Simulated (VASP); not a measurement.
# Ni (Fm-3m) in VASP: notebook, part 2 of 2

VASP 6.6.1. Earlier steps stand in the parts before.

**3. Single point, PBE (a relaxed cell with its volume scaled by 0.91)**

File INCAR:

```
PREC = Accurate ; ENCUT = 520
EDIFF = 1E-7 ; ISMEAR = 0
SIGMA = 0.1 ; LREAL = F
LASPH = T ; NELM = 60
ALGO = Normal ; ISIF = 2
LWAVE = F ; LCHARG = F
GGA = PE ; NBANDS = 11
```

File KPOINTS:

```
Automatic mesh
0
Gamma
  20 20 20
```

File POSCAR:

```
Ni                                      
1.0
   -0.0000000000      1.7013759823      1.7013759823
    1.7013759823      0.0000000000      1.7013759823
    1.7013759823      1.7013759823      0.0000000000
  Ni            
     1
Direct
     0.0000000000000000    0.0000000000000000    0.0000000000000000
```

Potentials or basis: VASP PAW PBE potentials, release 64 (Ni).

On the command line:

```console
$ cat potpaw_PBE.64/Ni/POTCAR > POTCAR
$ mpirun -np 1 vasp_std > vasp.out
```

OUTCAR:

```text
PREC = Accurate
   ENCUT = 520
   EDIFF = 1E-7
   ISMEAR = 0
   LREAL = F
   LASPH = T
   NELM = 60
   ISIF = 2
   GGA = PE

 ion  position               nearest neighbor table
   1  0.000  0.000  0.000-

  LATTYP: Found a face centered cubic cell.
 ALAT       =     3.4027519646

  Lattice vectors:

 A1 = (   0.0000000000,   1.7013759823,   1.7013759823)
 A2 = (   1.7013759823,   0.0000000000,   1.7013759823)
 A3 = (   1.7013759823,   1.7013759823,   0.0000000000)

Analysis of symmetry for initial positions (statically):
=====================================================================
 Subroutine PRICEL returns:
 Original cell was already a primitive cell.

 Routine SETGRP: Setting up the symmetry group for a
 face centered cubic supercell.

 Subroutine GETGRP returns: Found 48 space group operations
 (whereof 48 operations were pure point group operations)
 out of a pool of 48 trial point group operations.

The static configuration has the point symmetry O_h .

Analysis of symmetry for dynamics (positions and initial velocities):
[... 168 lines left out ...]
 k-point     1 :       0.0000    0.0000    0.0000
  band No.  band energies     occupation
      1       1.1222      2.00000
      2       8.5442      2.00000
      3       8.5442      2.00000
      4       8.5442      2.00000
      5       9.8188      2.00000
      6       9.8188      2.00000
      7      35.3496      0.00000
      8      40.0626      0.00000
      9      40.0626      0.00000
     10      40.0626      0.00000
     11      43.4708      0.00000
[... 309 lines left out ...]
 k-point    24 :      -0.3500    0.0500    0.0000
  band No.  band energies     occupation
      1       5.2606      2.00000
      2       8.5644      2.00000
      3       8.6170      2.00000
      4       8.6366      2.00000
      5      10.2801      2.00000
      6      10.6585      1.22227
      7      20.9711      0.00000
      8      33.5989      0.00000
      9      36.3913      0.00000
     10      38.7428      0.00000
     11      40.4963      0.00000

 [... further k-points ...]

------------------------ aborting loop because EDIFF is reached ----------------------------------------

  FORCE on cell =-STRESS in cart. coord.  units (eV):
  Direction    XX          YY          ZZ          XY          YZ          ZX
  --------------------------------------------------------------------------------------
  -------------------------------------------------------------------------------------
  Total        1.4569238      1.4569238      1.4569238      0.0000000      0.0000000     -0.0000000
  in kB      236.9826418    236.9826418    236.9826418      0.0000000      0.0000000     -0.0000000
  external PRESSURE =     236.9826418 kB  Pullay stress =       0.0000000 kB

 VOLUME and BASIS-vectors are now :
 -----------------------------------------------------------------------------
  energy-cutoff  :      520.00
  volume of cell :        9.85
      direct lattice vectors                 reciprocal lattice vectors
     0.000000000  1.701375982  1.701375982    -0.293879780  0.293879780  0.293879780
     1.701375982  0.000000000  1.701375982     0.293879780 -0.293879780  0.293879780
     1.701375982  1.701375982  0.000000000     0.293879780  0.293879780 -0.293879780

 POSITION                                       TOTAL-FORCE (eV/Angst)
 -----------------------------------------------------------------------------------
      0.00000      0.00000      0.00000         0.000000     -0.000000     -0.000000
 -----------------------------------------------------------------------------------
    total drift:                                0.000000     -0.000000      0.000000

  FREE ENERGIE OF THE ION-ELECTRON SYSTEM (eV)
  ---------------------------------------------------
  free  energy   TOTEN  =        -5.3579287808 eV

  energy  without entropy=       -5.3410289523  energy(sigma->0) =       -5.34947887
```

OSZICAR:

```text
N       E                     dE             d eps       ncg     rms          rms(c)
DAV:   1     0.287279543855E+02    0.28728E+02   -0.49690E+03  5801   0.128E+03
DAV:   2    -0.548821074961E+01   -0.34216E+02   -0.32310E+02  5848   0.173E+02
DAV:   3    -0.638548759643E+01   -0.89728E+00   -0.88774E+00  6292   0.326E+01
DAV:   4    -0.639266465126E+01   -0.71771E-02   -0.71750E-02  6271   0.262E+00
DAV:   5    -0.639280826794E+01   -0.14362E-03   -0.14361E-03  6340   0.354E-01    0.108E+01
DAV:   6    -0.561550128673E+01    0.77731E+00   -0.12818E+01  6889   0.516E+01    0.515E+00
DAV:   7    -0.537950622079E+01    0.23600E+00   -0.19068E+00  6814   0.187E+01    0.213E+00
DAV:   8    -0.535952670143E+01    0.19980E-01   -0.27283E-02  8062   0.162E+00    0.524E-01
DAV:   9    -0.535791360016E+01    0.16131E-02   -0.18099E-03  8316   0.297E-01    0.724E-02
DAV:  10    -0.535793183241E+01   -0.18232E-04   -0.17987E-05  6159   0.504E-02    0.271E-02
DAV:  11    -0.535792853926E+01    0.32931E-05   -0.42964E-07  7724   0.739E-03    0.338E-03
DAV:  12    -0.535792869996E+01   -0.16070E-06   -0.41168E-09  3503   0.725E-04    0.989E-04
DAV:  13    -0.535792878080E+01   -0.80839E-07   -0.14450E-09  3125   0.339E-04
   1 F= -.53579288E+01 E0= -.53494789E+01  d E =-.168998E-01
```

stdout:

```text
POSCAR found type information on POSCAR Ni
 POSCAR found :  1 types and       1 ions
 scaLAPACK will be used
 LDA part: xc-table for (Slater+PW92), standard interpolation
 POSCAR, INCAR and KPOINTS ok, starting setup
 FFT: planning ... GRIDC
 FFT: planning ... GRID_SOFT
 FFT: planning ... GRID
 WAVECAR not read
 entering main loop
```

Run time: 31 s. Hardware: 1 thread of Intel Xeon Platinum 8259CL at 2.50GHz (Skylake/Cascade Lake), shared host; peak memory 0.14 GiB.

What came out:

- Free energy: -5.3579 eV
- Pressure: 23.7 GPa
- Band gap on the k mesh: none (metal or under the smearing width)

Caveat: so large a pressure means that the cell lies far from this level's equilibrium, or that cutoff or potentials fall short; the run has no spin polarisation.

**4. Single point, PBE (a relaxed cell with its volume scaled by 1.09)**

INCAR is that of step 3.

KPOINTS is that of step 3.

File POSCAR:

```
Ni                                      
1.0
   -0.0000000000      1.8068773185      1.8068773185
    1.8068773185      0.0000000000      1.8068773185
    1.8068773185      1.8068773185      0.0000000000
  Ni            
     1
Direct
     0.0000000000000000    0.0000000000000000    0.0000000000000000
```

Potentials or basis: VASP PAW PBE potentials, release 64 (Ni).

On the command line:

```console
$ cat potpaw_PBE.64/Ni/POTCAR > POTCAR
$ mpirun -np 1 vasp_std > vasp.out
```

OUTCAR:

```text
PREC = Accurate
   ENCUT = 520
   EDIFF = 1E-7
   ISMEAR = 0
   LREAL = F
   LASPH = T
   NELM = 60
   ISIF = 2
   GGA = PE

 ion  position               nearest neighbor table
   1  0.000  0.000  0.000-

  LATTYP: Found a face centered cubic cell.
 ALAT       =     3.6137546370

  Lattice vectors:

 A1 = (   0.0000000000,   1.8068773185,   1.8068773185)
 A2 = (   1.8068773185,   0.0000000000,   1.8068773185)
 A3 = (   1.8068773185,   1.8068773185,   0.0000000000)
[... 516 lines left out ...]
     10      32.7688      0.00000
     11      34.8700      0.00000

 [... further k-points ...]

------------------------ aborting loop because EDIFF is reached ----------------------------------------

  FORCE on cell =-STRESS in cart. coord.  units (eV):
  Direction    XX          YY          ZZ          XY          YZ          ZX
  --------------------------------------------------------------------------------------
  -------------------------------------------------------------------------------------
  Total       -1.0235196     -1.0235196     -1.0235196      0.0000000      0.0000000      0.0000000
  in kB     -138.9923054   -138.9923054   -138.9923054      0.0000000      0.0000000      0.0000000
  external PRESSURE =    -138.9923054 kB  Pullay stress =       0.0000000 kB

 VOLUME and BASIS-vectors are now :
 -----------------------------------------------------------------------------
  energy-cutoff  :      520.00
  volume of cell :       11.80
      direct lattice vectors                 reciprocal lattice vectors
     0.000000000  1.806877318  1.806877318    -0.276720503  0.276720503  0.276720503
     1.806877318  0.000000000  1.806877318     0.276720503 -0.276720503  0.276720503
     1.806877318  1.806877318  0.000000000     0.276720503  0.276720503 -0.276720503

 POSITION                                       TOTAL-FORCE (eV/Angst)
 -----------------------------------------------------------------------------------
      0.00000      0.00000      0.00000        -0.000000     -0.000000      0.000000
 -----------------------------------------------------------------------------------
    total drift:                                0.000000      0.000000      0.000000

  FREE ENERGIE OF THE ION-ELECTRON SYSTEM (eV)
  ---------------------------------------------------
  free  energy   TOTEN  =        -5.3773788932 eV

  energy  without entropy=       -5.3563703019  energy(sigma->0) =       -5.36687460
```

OSZICAR:

```text
N       E                     dE             d eps       ncg     rms          rms(c)
DAV:   1     0.292962364439E+02    0.29296E+02   -0.49281E+03  5822   0.122E+03
DAV:   2    -0.544312668889E+01   -0.34739E+02   -0.32857E+02  5815   0.170E+02
DAV:   3    -0.640136512281E+01   -0.95824E+00   -0.94821E+00  6329   0.331E+01
DAV:   4    -0.640974687441E+01   -0.83818E-02   -0.83787E-02  6375   0.278E+00
DAV:   5    -0.640992920275E+01   -0.18233E-03   -0.18232E-03  6410   0.393E-01    0.910E+00
DAV:   6    -0.584235531869E+01    0.56757E+00   -0.17623E+01  6711   0.566E+01    0.668E+00
DAV:   7    -0.539301954624E+01    0.44934E+00   -0.36273E+00  6667   0.235E+01    0.140E+00
DAV:   8    -0.537932457016E+01    0.13695E-01   -0.20620E-02  7943   0.137E+00    0.439E-01
DAV:   9    -0.537736620803E+01    0.19584E-02   -0.33143E-03  8443   0.420E-01    0.785E-02
DAV:  10    -0.537738087440E+01   -0.14666E-04   -0.20540E-05  5928   0.509E-02    0.432E-02
DAV:  11    -0.537737895352E+01    0.19209E-05   -0.10673E-06  7329   0.144E-02    0.225E-03
DAV:  12    -0.537737889323E+01    0.60292E-07   -0.24215E-08  3473   0.122E-03
   1 F= -.53773789E+01 E0= -.53668746E+01  d E =-.210086E-01
```

stdout:

```text
POSCAR found type information on POSCAR Ni
 POSCAR found :  1 types and       1 ions
 scaLAPACK will be used
 LDA part: xc-table for (Slater+PW92), standard interpolation
 POSCAR, INCAR and KPOINTS ok, starting setup
 FFT: planning ... GRIDC
 FFT: planning ... GRID_SOFT
 FFT: planning ... GRID
 WAVECAR not read
 entering main loop
```

Wall time 25 s (1 thread of Intel Xeon Platinum 8259CL at 2.50GHz (Skylake/Cascade Lake), shared host); peak memory 0.15 GiB.

Results:

* Free energy: -5.3774 eV
* Pressure: -13.9 GPa
* Band gap on the k mesh: none (metal or under the smearing width)

Caveat: the run has no spin polarisation.

**5. Overview**

```tsv
cell	gap on the mesh (eV)	pressure (GPa)
a relaxed cell with its volume scaled by 1.06	none	-10.1
a relaxed cell with its volume scaled by 0.91	none	23.7
a relaxed cell with its volume scaled by 1.09	none	-13.9
```

Alike in all rows: task single point; level PBE; potentials or basis VASP PAW PBE potentials, release 64 (Ni); no spin polarisation; k mesh 20 × 20 × 20; cutoff (eV) 520; smearing gaussian 0.1 eV.

Caveats: the run has no spin polarisation; so large a pressure means that the cell lies far from this level's equilibrium, or that cutoff or potentials fall short (some runs).

Total energies depend on the potentials used, so only differences within one code and one set of settings carry meaning.
